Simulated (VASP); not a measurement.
## Driving VASP from ASE on TiAl

Do ASE scripts that read TiAl from different structure formats give one answer, and do several routes find one equilibrium volume? All runs use PBEsol. Left out of this account: 2 further runs (self-consistent run: its dispersion library returned no energy; fields: a reference on another mesh). The start is a computed cell from the Materials Project.

Main program and level: VASP 6.6.1; PBEsol; plane waves and PAW (Ti_sv, Al).

Report form: the programs' logs are mostly left out.

## Step 1: Set-up

The structure is cubic, space group Pm-3m (No. 221). Conventional cell: a = 3.179 Å, b = 3.179 Å, c = 3.179 Å, α = 90.00°, β = 90.00°, γ = 90.00°. Nearest to Ti lie 8 Al at 2.75 Å. Al has 8 Ti at 2.75 Å nearest. Farther neighbours are not listed.

Coordinates:

```cif
data_structure
_symmetry_space_group_name_H-M 'Pm-3m'
_symmetry_Int_Tables_number 221
_cell_length_a 3.1791
_cell_length_b 3.1791
_cell_length_c 3.1791
_cell_angle_alpha 90.000
_cell_angle_beta 90.000
_cell_angle_gamma 90.000
_cell_volume 32.13
loop_
_atom_site_label
_atom_site_type_symbol
_atom_site_symmetry_multiplicity
_atom_site_Wyckoff_symbol
_atom_site_fract_x
_atom_site_fract_y
_atom_site_fract_z
_atom_site_occupancy
Ti1 Ti 1 a 0.00000 0.00000 0.00000 1
Al1 Al 1 b 0.50000 0.50000 0.50000 1
```

## Step 2: A single point (PBEsol, through ASE)

A single point through ASE, with the structure typed into the script.

The input, run.py:

```python
import numpy as np
from ase.calculators.vasp import Vasp
from ase import Atoms
from ase.dft.bandgap import bandgap

atoms = Atoms(['Ti', 'Al'],
              cell=[[3.179064, 0.0, 0.0], [0.0, 3.179064, 0.0], [0.0, 0.0, 3.179064]],
              scaled_positions=[[0.0, 0.0, 0.0], [0.5, 0.5, 0.5]],
              pbc=True)

calc = Vasp(
    xc='pbesol',
    pp='PBE',
    prec='Accurate',
    encut=400,
    ediff=1e-06,
    nelm=100,
    ismear=-1,
    sigma=0.05,
    lreal=False,
    algo='Normal',
    nbands=13,
    lasph=True,
    lorbit=11,
    lwave=False,
    lcharg=False,
    kpar=2,
    isif=2,
    pp_version='64',
    setups={'Ti': '_sv', 'Al': ''},
    kpts=(12, 12, 12),
    gamma=True,
    txt='vasp.out',
)
atoms.calc = calc

print("energy (eV):", round(atoms.get_potential_energy(), 6))
print("Fermi level (eV):", round(calc.get_fermi_level(), 4))
print("forces (eV/A):")
print(np.round(atoms.get_forces(), 4))
print("stress (GPa, Voigt, tension positive):", np.round(atoms.get_stress() * 160.21766, 3))
gap, p1, p2 = bandgap(calc, direct=False)
print("gap on the mesh (eV):", round(gap, 4))
```

Potentials, in the order of the species: Ti_sv and Al (PBE family, release 64).

The run is started by

```bash
$ export ASE_VASP_COMMAND="mpirun -np 2 vasp_std"
$ python run.py
```

It took 5.2 s on 2 MPI ranks of Intel Xeon 6975P-C (Granite Rapids), shared host; peak memory 0.28 GiB; 8.7 s of CPU time.

This run has no spin polarisation. Its electron count is odd, so without a moment it is a metal by construction. The PAW data sets were made with PBE, which is usual practice but a small mismatch for other functionals. At this level the cell is under a tension of 2.7 GPa, so at these settings it is away from equilibrium.

Numbers from this step:

| Item | Value |
| --- | --- |
| SCF cycles | 13 |
| electrons | 15 |
| bands | 13 |
| irreducible k-points | 84 |
| symmetry operations | 48 |
| free energy (TOTEN) | -12.97 eV |
| energy at zero smearing | -12.96 eV |
| Fermi energy | 8.679 eV |
| pressure | -2.706 GPa |
| metallic | yes |

The pressure is -2.71 GPa and the largest force 0.000 eV/Å, so the cell is not at a minimum at these settings.

## Step 3: Total energy, forces and stress (PBEsol, through ASE)

The single point through ASE, with the structure read from a CIF with its space group. The mesh changes to 8×8×8, so this is no clean test of the format.

Edit run.py of step 2 so:

```diff
@@ -2,9 +2,6 @@
 from ase.calculators.vasp import Vasp
-from ase import Atoms
+from ase.io import read
 from ase.dft.bandgap import bandgap
 
-atoms = Atoms(['Ti', 'Al'],
-              cell=[[3.179064, 0.0, 0.0], [0.0, 3.179064, 0.0], [0.0, 0.0, 3.179064]],
-              scaled_positions=[[0.0, 0.0, 0.0], [0.5, 0.5, 0.5]],
-              pbc=True)
+atoms = read('TiAl.cif')
 
@@ -30,3 +27,3 @@
     setups={'Ti': '_sv', 'Al': ''},
-    kpts=(12, 12, 12),
+    kpts=(8, 8, 8),
     gamma=True,
```

The input, TiAl.cif:

```cif
data_TiAl
_cell_length_a 3.17906400
_cell_length_b 3.17906400
_cell_length_c 3.17906400
_cell_angle_alpha 90.00000000
_cell_angle_beta 90.00000000
_cell_angle_gamma 90.00000000
_space_group_name_H-M_alt 'Pm-3m'
_space_group_name_Hall '-P 4 2 3'
_space_group_IT_number 221
loop_
_space_group_symop_operation_xyz
'x,y,z'
'-x,-y,-z'
'-y,x,z'
'y,-x,-z'
'-x,-y,z'
'x,y,-z'
'y,-x,z'
'-y,x,-z'
'x,-y,-z'
'-x,y,z'
'-y,-x,-z'
'y,x,z'
'-x,y,-z'
'x,-y,z'
'y,x,-z'
'-y,-x,z'
'z,x,y'
'-z,-x,-y'
'z,-y,x'
'-z,y,-x'
'z,-x,-y'
'-z,x,y'
'z,y,-x'
'-z,-y,x'
'-z,x,-y'
'z,-x,y'
'-z,-y,-x'
'z,y,x'
'-z,-x,y'
'z,x,-y'
'-z,y,x'
'z,-y,-x'
'y,z,x'
'-y,-z,-x'
'x,z,-y'
'-x,-z,y'
'-y,z,-x'
'y,-z,x'
'-x,z,y'
'x,-z,-y'
'-y,-z,x'
'y,z,-x'
'-x,-z,-y'
'x,z,y'
'y,-z,-x'
'-y,z,x'
'x,-z,y'
'-x,z,-y'
loop_
_atom_site_label
_atom_site_type_symbol
_atom_site_symmetry_multiplicity
_atom_site_Wyckoff_symbol
_atom_site_fract_x
_atom_site_fract_y
_atom_site_fract_z
_atom_site_occupancy
Ti1 Ti 1 a 0.0000000000 0.0000000000 0.0000000000 1
Al1 Al 1 b 0.5000000000 0.5000000000 0.5000000000 1
```

Run time: 3.4 s. Hardware: 2 MPI ranks; peak memory 0.25 GiB; 5.1 s of CPU time.

The k-mesh is coarse for a metal.

This step gave:

* SCF cycles: 12
* irreducible k-points: 35
* free energy (TOTEN): -12.96 eV
* energy at zero smearing: -12.95 eV
* Fermi energy: 8.675 eV
* pressure: -2.699 GPa

The energy lies +1.74 meV an atom from the first script, on another mesh.

## Step 4: Relaxing cell and atoms (PBEsol, through ASE)

Properties are meant for the cell that this level of theory prefers, so cell and atoms are relaxed first (ISIF = 3) until forces and stress are small; EDIFFG sets the threshold.

Edit run.py of step 3 so:

```diff
@@ -3,3 +3,2 @@
 from ase.io import read
-from ase.dft.bandgap import bandgap
 
@@ -24,6 +23,9 @@
     kpar=2,
-    isif=2,
+    ibrion=2,
+    nsw=60,
+    isif=3,
+    ediffg=-0.01,
     pp_version='64',
     setups={'Ti': '_sv', 'Al': ''},
-    kpts=(8, 8, 8),
+    kpts=(12, 12, 12),
     gamma=True,
@@ -38,3 +40,5 @@
 print("stress (GPa, Voigt, tension positive):", np.round(atoms.get_stress() * 160.21766, 3))
-gap, p1, p2 = bandgap(calc, direct=False)
-print("gap on the mesh (eV):", round(gap, 4))
+print("cell (A, degrees):", np.round(atoms.cell.cellpar(), 4))
+print("volume (A^3):", round(atoms.get_volume(), 4))
+print("positions:")
+print(np.round(atoms.get_scaled_positions(), 5))
```

The input, TiAl.cif:

```cif
data_TiAl
_cell_length_a 3.17906400
_cell_length_b 3.17906400
_cell_length_c 3.17906400
_cell_angle_alpha 90.00000000
_cell_angle_beta 90.00000000
_cell_angle_gamma 90.00000000
_space_group_name_H-M_alt 'P1'
_space_group_name_Hall 'P 1'
_space_group_IT_number 1
loop_
_space_group_symop_operation_xyz
'x,y,z'
loop_
_atom_site_label
_atom_site_type_symbol
_atom_site_symmetry_multiplicity
_atom_site_Wyckoff_symbol
_atom_site_fract_x
_atom_site_fract_y
_atom_site_fract_z
_atom_site_occupancy
Ti1 Ti 1 a 0.0000000000 0.0000000000 0.0000000000 1
Al1 Al 1 a 0.5000000000 0.5000000000 0.5000000000 1
```

Run time: 11 s. Hardware: 2 MPI ranks; peak memory 0.29 GiB.

The run keeps the 48 symmetry operations of its start, so it cannot find a distortion of lower symmetry.

Relaxation path:

```csv
step,energy less that of the first step (eV),largest force (eV/Å),pressure (GPa),volume (Å³)
1,0.0000,0.0000,-2.71,32.13
2,-0.0033,0.0000,1.98,30.88
3,-0.0064,0.0000,0.02,31.39
```

```csv
"conventional cell, symmetrised",before,after,change
a (Å),3.179,3.154,-0.8 %
b (Å),3.179,3.154,-0.8 %
c (Å),3.179,3.154,-0.8 %
volume (Å³/atom),16.06,15.69,-2.3 %
```

Final coordinates:

```
Ti Al
1.0
     3.15440    0.00000    0.00000
     0.00000    3.15440    0.00000
     0.00000    0.00000    3.15440
Ti Al
1 1
Direct
  0.00000 0.00000 0.00000
  0.50000 0.50000 0.50000
```

This step gave:

| Item | Value |
| --- | --- |
| irreducible k-points | 84 |
| free energy (TOTEN) | -12.97 eV |
| energy at zero smearing | -12.96 eV |
| Fermi energy | 8.928 eV |
| pressure | 0.01810 GPa |
| SCF cycles over all ionic steps | 31 |

It ends with forces that vanish by symmetry and a pressure of 0.02 GPa.

## Step 5: Equation of state by an ASE loop (PBEsol)

An ASE loop scales the volume and fits the energies, which gives the bulk modulus from energies alone.

The input, run.py:

```python
import numpy as np
from ase.calculators.vasp import Vasp
from ase.io import read
from ase.eos import EquationOfState
from ase.units import GPa

atoms = read('TiAl.cif')

calc = Vasp(
    xc='pbesol',
    pp='PBE',
    prec='Accurate',
    encut=400,
    ediff=1e-06,
    nelm=100,
    ismear=-1,
    sigma=0.05,
    lreal=False,
    algo='Normal',
    nbands=13,
    lasph=True,
    lorbit=11,
    lwave=False,
    lcharg=False,
    kpar=2,
    isif=2,
    pp_version='64',
    setups={'Ti': '_sv', 'Al': ''},
    kpts=(12, 12, 12),
    gamma=True,
    txt='vasp.out',
)
atoms.calc = calc

cell, volumes, energies = atoms.get_cell(), [], []
for x in [0.94, 0.96, 0.98, 1.0, 1.02, 1.04, 1.06]:
    atoms.set_cell(cell * x ** (1 / 3), scale_atoms=True)
    volumes.append(atoms.get_volume())
    energies.append(atoms.get_potential_energy())
    print(f"{x:.2f}  V = {volumes[-1]:.4f} A^3  E = {energies[-1]:.6f} eV")
v0, e0, b0 = EquationOfState(volumes, energies, eos="birchmurnaghan").fit()
print(f"V0 = {v0:.4f} A^3  E0 = {e0:.6f} eV  B0 = {b0 / GPa:.2f} GPa")
```

TiAl.cif is that of step 4.

Run time: 32 s. Hardware: 2 MPI ranks; peak memory 0.28 GiB.

Numbers from this step:

| Quantity | Value |
| --- | --- |
| bulk modulus | 117.9 GPa |
| equilibrium volume of the fit | 15.74 Å³/atom |

The fitted volume lies +0.30 % from the relaxed one.

## Step 6: BFGS in ASE (PBEsol)

Here ASE drives the relaxation and calls VASP for forces and stress at each step.

The input, run.py:

```python
import numpy as np
from ase.calculators.vasp import Vasp
from ase import Atoms
from ase.optimize import BFGS
from ase.filters import FrechetCellFilter

atoms = Atoms(['Ti', 'Al'],
              cell=[[3.179064, 0.0, 0.0], [0.0, 3.179064, 0.0], [0.0, 0.0, 3.179064]],
              scaled_positions=[[0.0, 0.0, 0.0], [0.5, 0.5, 0.5]],
              pbc=True)

calc = Vasp(
    xc='pbesol',
    pp='PBE',
    prec='Accurate',
    encut=400,
    ediff=1e-06,
    nelm=100,
    ismear=-1,
    sigma=0.05,
    lreal=False,
    algo='Normal',
    nbands=13,
    lasph=True,
    lorbit=11,
    lwave=False,
    lcharg=False,
    kpar=2,
    isif=2,
    pp_version='64',
    setups={'Ti': '_sv', 'Al': ''},
    kpts=(12, 12, 12),
    gamma=True,
    txt='vasp.out',
)
atoms.calc = calc

BFGS(FrechetCellFilter(atoms)).run(fmax=0.02, steps=30)
print("cell (A, degrees):", np.round(atoms.cell.cellpar(), 4))
print("volume (A^3):", round(atoms.get_volume(), 4))
print("energy (eV):", round(atoms.get_potential_energy(), 6))
print("Fermi level (eV):", round(calc.get_fermi_level(), 4))
print("forces (eV/A):")
print(np.round(atoms.get_forces(), 4))
print("stress (GPa, Voigt, tension positive):", np.round(atoms.get_stress() * 160.21766, 3))
```

Run time: 14 s. Hardware: 2 MPI ranks; peak memory 0.28 GiB.

This step gave:

| Item | Value |
| --- | --- |
| optimizer steps | 2 |
| volume after bfgs | 15.68 Å³/atom |

## Step 7: The runs together

| run | atoms | mesh | energy (eV/atom) | pressure (GPa) |
| --- | --- | --- | --- | --- |
| ASE, structure typed into the script | 2 | 12×12×12 | -6.47775 | -2.706 |
| ASE, structure read from a CIF with its space group | 2 | 8×8×8 | -6.47601 | -2.699 |

## Step 8: Summary of results

```
energy, ASE, structure typed into the script                : -6.47775 eV/atom
energy, ASE, structure read from a CIF with its space group : -6.47601 eV/atom
volume from VASP's own relaxation                           : 15.69 Å³/atom
volume from the fit of the ASE volume loop                  : 15.74 Å³/atom
volume from BFGS in ASE                                     : 15.68 Å³/atom
```

**Reading.** With the structure read from a CIF with its space group, ASE's run differs from the first script by +1.7 meV an atom, which comes from its other mesh. The routes to the equilibrium volume agree within 0.40 %. VASP's relaxation keeps the plane waves of its start, while ASE starts VASP afresh at each cell, and a loop at fixed shape can't relax anything but the volume. With an odd electron count and no spin the cell is a metal by construction.

[Lines on the potential files, build, host, timing and source positions are cut from VASP's logs without a mark.]

[Logs are printed without paths, hosts, clocks, repeated set-up lines and the standing remarks that a program may print on its own settings, such as how far it seeks lower states.]

[Hosts, paths, dates, database ids (printed as entryN), source tags and the programs' standing remarks are cut or masked in the printed files.]

[A measured line is paired with the nearest computed mode of its activity, which favours agreement.]

[In band tables of VASP the shares of atoms and orbitals are scaled to a sum of 1 inside the atoms' spheres.]
